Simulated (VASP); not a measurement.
# BP (I-4m2) in VASP: single point with LDA

Aim: the single point of BP with LDA.

Everything below comes from runs of VASP 6.6.1. Logs are shortened: lines on timing, memory, paths and dates and some standing lists are left out, and cuts for length are marked.

### 1 The cell of the first run

Symmetry: I-4m2, No. 119, tetragonal system. Conventional cell: a = 3.273 Å, b = 3.273 Å, c = 4.502 Å, α = 90.00°, β = 90.00°, γ = 90.00°. Within 2.6 Å of B (site symmetry -4m2) lie 4 P at 1.99 Å. P (site symmetry -4m2) has 4 B at 1.99 Å within 2.6 Å.

### 2 Single point, LDA (biaxial strain +2%)

Input file INCAR:

```
SYSTEM = BP
PREC = Accurate
ENCUT = 520
EDIFF = 1E-6
ISMEAR = 0
SIGMA = 0.01
LREAL = .False.
LASPH = .True.
NELM = 80
ALGO = Normal
ISIF = 2
LWAVE = .False.
LCHARG = .False.
GGA = CA
NBANDS = 11
LUSENCCL = .False.
```

Input file KPOINTS:

```
Automatic mesh
0
Gamma
  8 8 8
  0 0 0
```

Input file POSCAR:

```
BP
1.0
    0.0000000000      2.3143800000      2.2509481283
    2.3143800000      0.0000000000      2.2509481283
    2.3143800000      2.3143800000      0.0000000000
B P
1 1
Direct
    0.0000000000      0.0000000000      0.0000000000
    0.7500000000      0.7500000000      0.7500000000
```

Potentials or basis: VASP PAW LDA potentials, release 64 (B, P).

On the command line:

```bash
$ cat potpaw_LDA.64/B/POTCAR potpaw_LDA.64/P/POTCAR > POTCAR
$ mpirun -np 1 vasp_std > vasp.out
```

OUTCAR:

```text
SYSTEM = BP
   PREC = Accurate
   ENCUT = 520
   EDIFF = 1E-6
   ISMEAR = 0
   LREAL = .False.
   LASPH = .True.
   NELM = 80
   ISIF = 2
   GGA = CA

 ion  position               nearest neighbor table
   1  0.000  0.000  0.000-   2 1.99   2 1.99   2 1.99   2 1.99
   2  0.750  0.750  0.750-   1 1.99   1 1.99   1 1.99   1 1.99

  LATTYP: Found a body centered tetragonal cell.
 ALAT       =     3.2730275845
 C/A-ratio  =     1.3754531975

  Lattice vectors:

 A1 = (   0.0000000000,  -2.3143800000,  -2.2509481283)
 A2 = (   0.0000000000,   2.3143800000,  -2.2509481283)
 A3 = (   2.3143800000,   0.0000000000,   2.2509481283)

Analysis of symmetry for initial positions (statically):
=====================================================================
 Subroutine PRICEL returns:
 Original cell was already a primitive cell.

 Routine SETGRP: Setting up the symmetry group for a
 body centered tetragonal supercell.

 Subroutine GETGRP returns: Found  8 space group operations
 (whereof  8 operations were pure point group operations)
 out of a pool of 16 trial point group operations.

The static configuration has the point symmetry D_2d.

Analysis of symmetry for dynamics (positions and initial velocities):
=====================================================================
 Subroutine PRICEL returns:
 Original cell was already a primitive cell.

 Routine SETGRP: Setting up the symmetry group for a
 body centered tetragonal supercell.

 Subroutine GETGRP returns: Found  8 space group operations
 (whereof  8 operations were pure point group operations)
 out of a pool of 16 trial point group operations.

The dynamic configuration has the point symmetry D_2d.

 Subroutine INISYM returns: Found  8 space group operations
 (whereof  8 operations are pure point group operations),
 and found     1 'primitive' translations

----------------------------------------------------------------------------------------

                                     Primitive cell

  volume of cell :      24.1138

  direct lattice vectors                    reciprocal lattice vectors
     0.000000000  2.314380000  2.250948128    -0.216040581  0.216040581  0.222128619
     2.314380000  0.000000000  2.250948128     0.216040581 -0.216040581  0.222128619
     2.314380000  2.314380000  0.000000000     0.216040581  0.216040581 -0.222128619

  length of vectors
     3.228486063  3.228486063  3.273027584     0.377740902  0.377740902  0.377740902

  position of ions in fractional coordinates (direct lattice)
     0.000000000  0.000000000  0.000000000
     0.750000000  0.750000000  0.750000000

[... 81 lines left out ...]
   NFREE  =      0    steps in history (QN), initial steepest desc. (CG)
   ISIF   =      2    stress and relaxation
   ISYM   =      2    0-nonsym 1-usesym 2-fastsym
   POTIM  = 0.5000    time-step for ionic-motion
   TEBEG  =    0.0;   TEEND  =   0.0 temperature during run
   PSTRESS=    0.0 pullay stress
   NELECT =       8.0000    total number of electrons
   NUPDOWN=      -1.0000    fix difference up-down
   EMIN   =  10.00;   EMAX   =-10.00  energy-range for DOS
   EFERMI =   0.00;   METHOD = LEGACY
   ISMEAR =     0;   SIGMA  =   0.01  broadening in eV -4-tet -1-fermi 0-gaus
   EFERMI_NEDOS =   21; number of points for ismear=-14 and -15
   IALGO  =     38    algorithm
   IMIX   =      4    mixing-type and parameters
     AMIX     =   0.40;   BMIX     =  1.00
     AMIX_MAG =   1.60;   BMIX_MAG =  1.00
  volume/ion in A,a.u.               =      12.06        81.36
  Fermi-wavevector in a.u.,A,eV,Ry     =   1.133313  2.141651 17.475302  1.284398
  Thomas-Fermi vector in A             =   2.270016
   LORBIT       =      0    0 simple, 1 ext, 2 COOP (PROOUT), +10 PAW based schemes
   GGA     = CA    functional components
   LHFCALC =     F    Hartree Fock is set to
   AEXX    =    0.0000 exact exchange contribution
   IVDW    =     0    specifies the selected vdW correction
   LEPSILON=     F    determine dielectric tensor
   LRPA    =     F    only Hartree local field effects (RPA)
 non-spin polarized calculation
 Gauss-broadening in eV      SIGMA  =   0.01
  energy-cutoff  :      520.00
  volume of cell :       24.11
 maximum number of plane-waves:       664
   NGX = 13   NGY = 13   NGZ = 13

 number of electron       7.9999999 magnetization

 Free energy of the ion-electron system (eV)
  ---------------------------------------------------
  ext. energy  EPLUGINS =         0.00000000
  ---------------------------------------------------
  free energy    TOTEN  =       -14.33985823 eV

  energy without entropy =      -14.33985823  energy(sigma->0) =      -14.33985823

 E-fermi :   7.3139     XC(G=0): -10.9585

 val. band max:        7.2072441820   @ k =   0.0000   0.0000   0.0000
 cond. band min:       8.0487494397   @ k =   0.3750   0.3750   0.0000
 fundamental gap:      0.8415052577
 Fermi energy:         7.3139138166

 k-point     1 :       0.0000    0.0000    0.0000
  band No.  band energies     occupation
      1      -8.0799      2.00000
      2       6.9493      2.00000
      3       6.9493      2.00000
      4       7.2072      2.00000
      5      10.2656      0.00000
      6      10.4230      0.00000
      7      10.4230      0.00000
      8      13.9166      0.00000
      9      18.0761      0.00000
     10      18.7685      0.00000
     11      19.4559      0.00000
[... 309 lines left out ...]
 k-point    24 :       0.3750    0.0000    0.1250
  band No.  band energies     occupation
      1      -6.0039      2.00000
      2       0.6439      2.00000
      3       4.6562      2.00000
      4       4.9200      2.00000
      5      10.5446      0.00000
      6      12.3478      0.00000
      7      13.2073      0.00000
      8      14.8311      0.00000
      9      19.0608      0.00000
     10      20.4446      0.00000
     11      21.0451      0.00000

 [... further k-points ...]
[... 5 lines left out ...]
  --------------------------------------------------------------------------------------
  -------------------------------------------------------------------------------------
  Total       -1.8424297     -1.8424297     -0.7968510      0.0000000      0.0000000      0.0000000
  in kB     -122.4155785   -122.4155785    -52.9447510      0.0000000      0.0000000      0.0000000
  external PRESSURE =     -99.2586360 kB  Pullay stress =       0.0000000 kB

 VOLUME and BASIS-vectors are now :
 -----------------------------------------------------------------------------
  energy-cutoff  :      520.00
  volume of cell :       24.11
      direct lattice vectors                 reciprocal lattice vectors
     0.000000000  2.314380000  2.250948128    -0.216040581  0.216040581  0.222128619
     2.314380000  0.000000000  2.250948128     0.216040581 -0.216040581  0.222128619
     2.314380000  2.314380000  0.000000000     0.216040581  0.216040581 -0.222128619

 POSITION                                       TOTAL-FORCE (eV/Angst)
 -----------------------------------------------------------------------------------
      0.00000      0.00000      0.00000         0.000000      0.000000     -0.000000
      3.47157      3.47157      3.37642        -0.000000     -0.000000      0.000000
 -----------------------------------------------------------------------------------
    total drift:                               -0.000000     -0.000000      0.000000

  FREE ENERGIE OF THE ION-ELECTRON SYSTEM (eV)
  ---------------------------------------------------
  free  energy   TOTEN  =       -14.3398582326 eV

  energy  without entropy=      -14.3398582326  energy(sigma->0) =      -14.33985823
```

stdout:

```text
Offloading initialized ...    1 GPUs detected
 POSCAR found type information on POSCAR B P
 POSCAR found :  2 types and       2 ions
 scaLAPACK will be used selectively (only on CPU)
 LDA part: xc-table for (Slater(with rela. corr.)+CA(PZ))
 , standard interpolation
 POSCAR, INCAR and KPOINTS ok, starting setup
 FFT: planning ... GRIDC
 FFT: planning ... GRID_SOFT
 FFT: planning ... GRID
 WAVECAR not read
 entering main loop
```

Wall time 57 s (1 × NVIDIA H100 80GB with 1 thread of AMD EPYC 7R13 (Zen 3), shared host); peak memory 1.2 GiB.

Results:

| Item | Value |
| --- | --- |
| Free energy | -14.3399 eV |
| Pressure | -9.9 GPa |
| Band gap on the k mesh | 0.84 eV, indirect (least direct gap 3.06 eV) |

Stress tensor (GPa, compression positive):
```
-12.24   0.00   0.00
  0.00 -12.24   0.00
  0.00   0.00  -5.29
```

Caveat: the cell differs from its parent crystal (biaxial strain +2%).
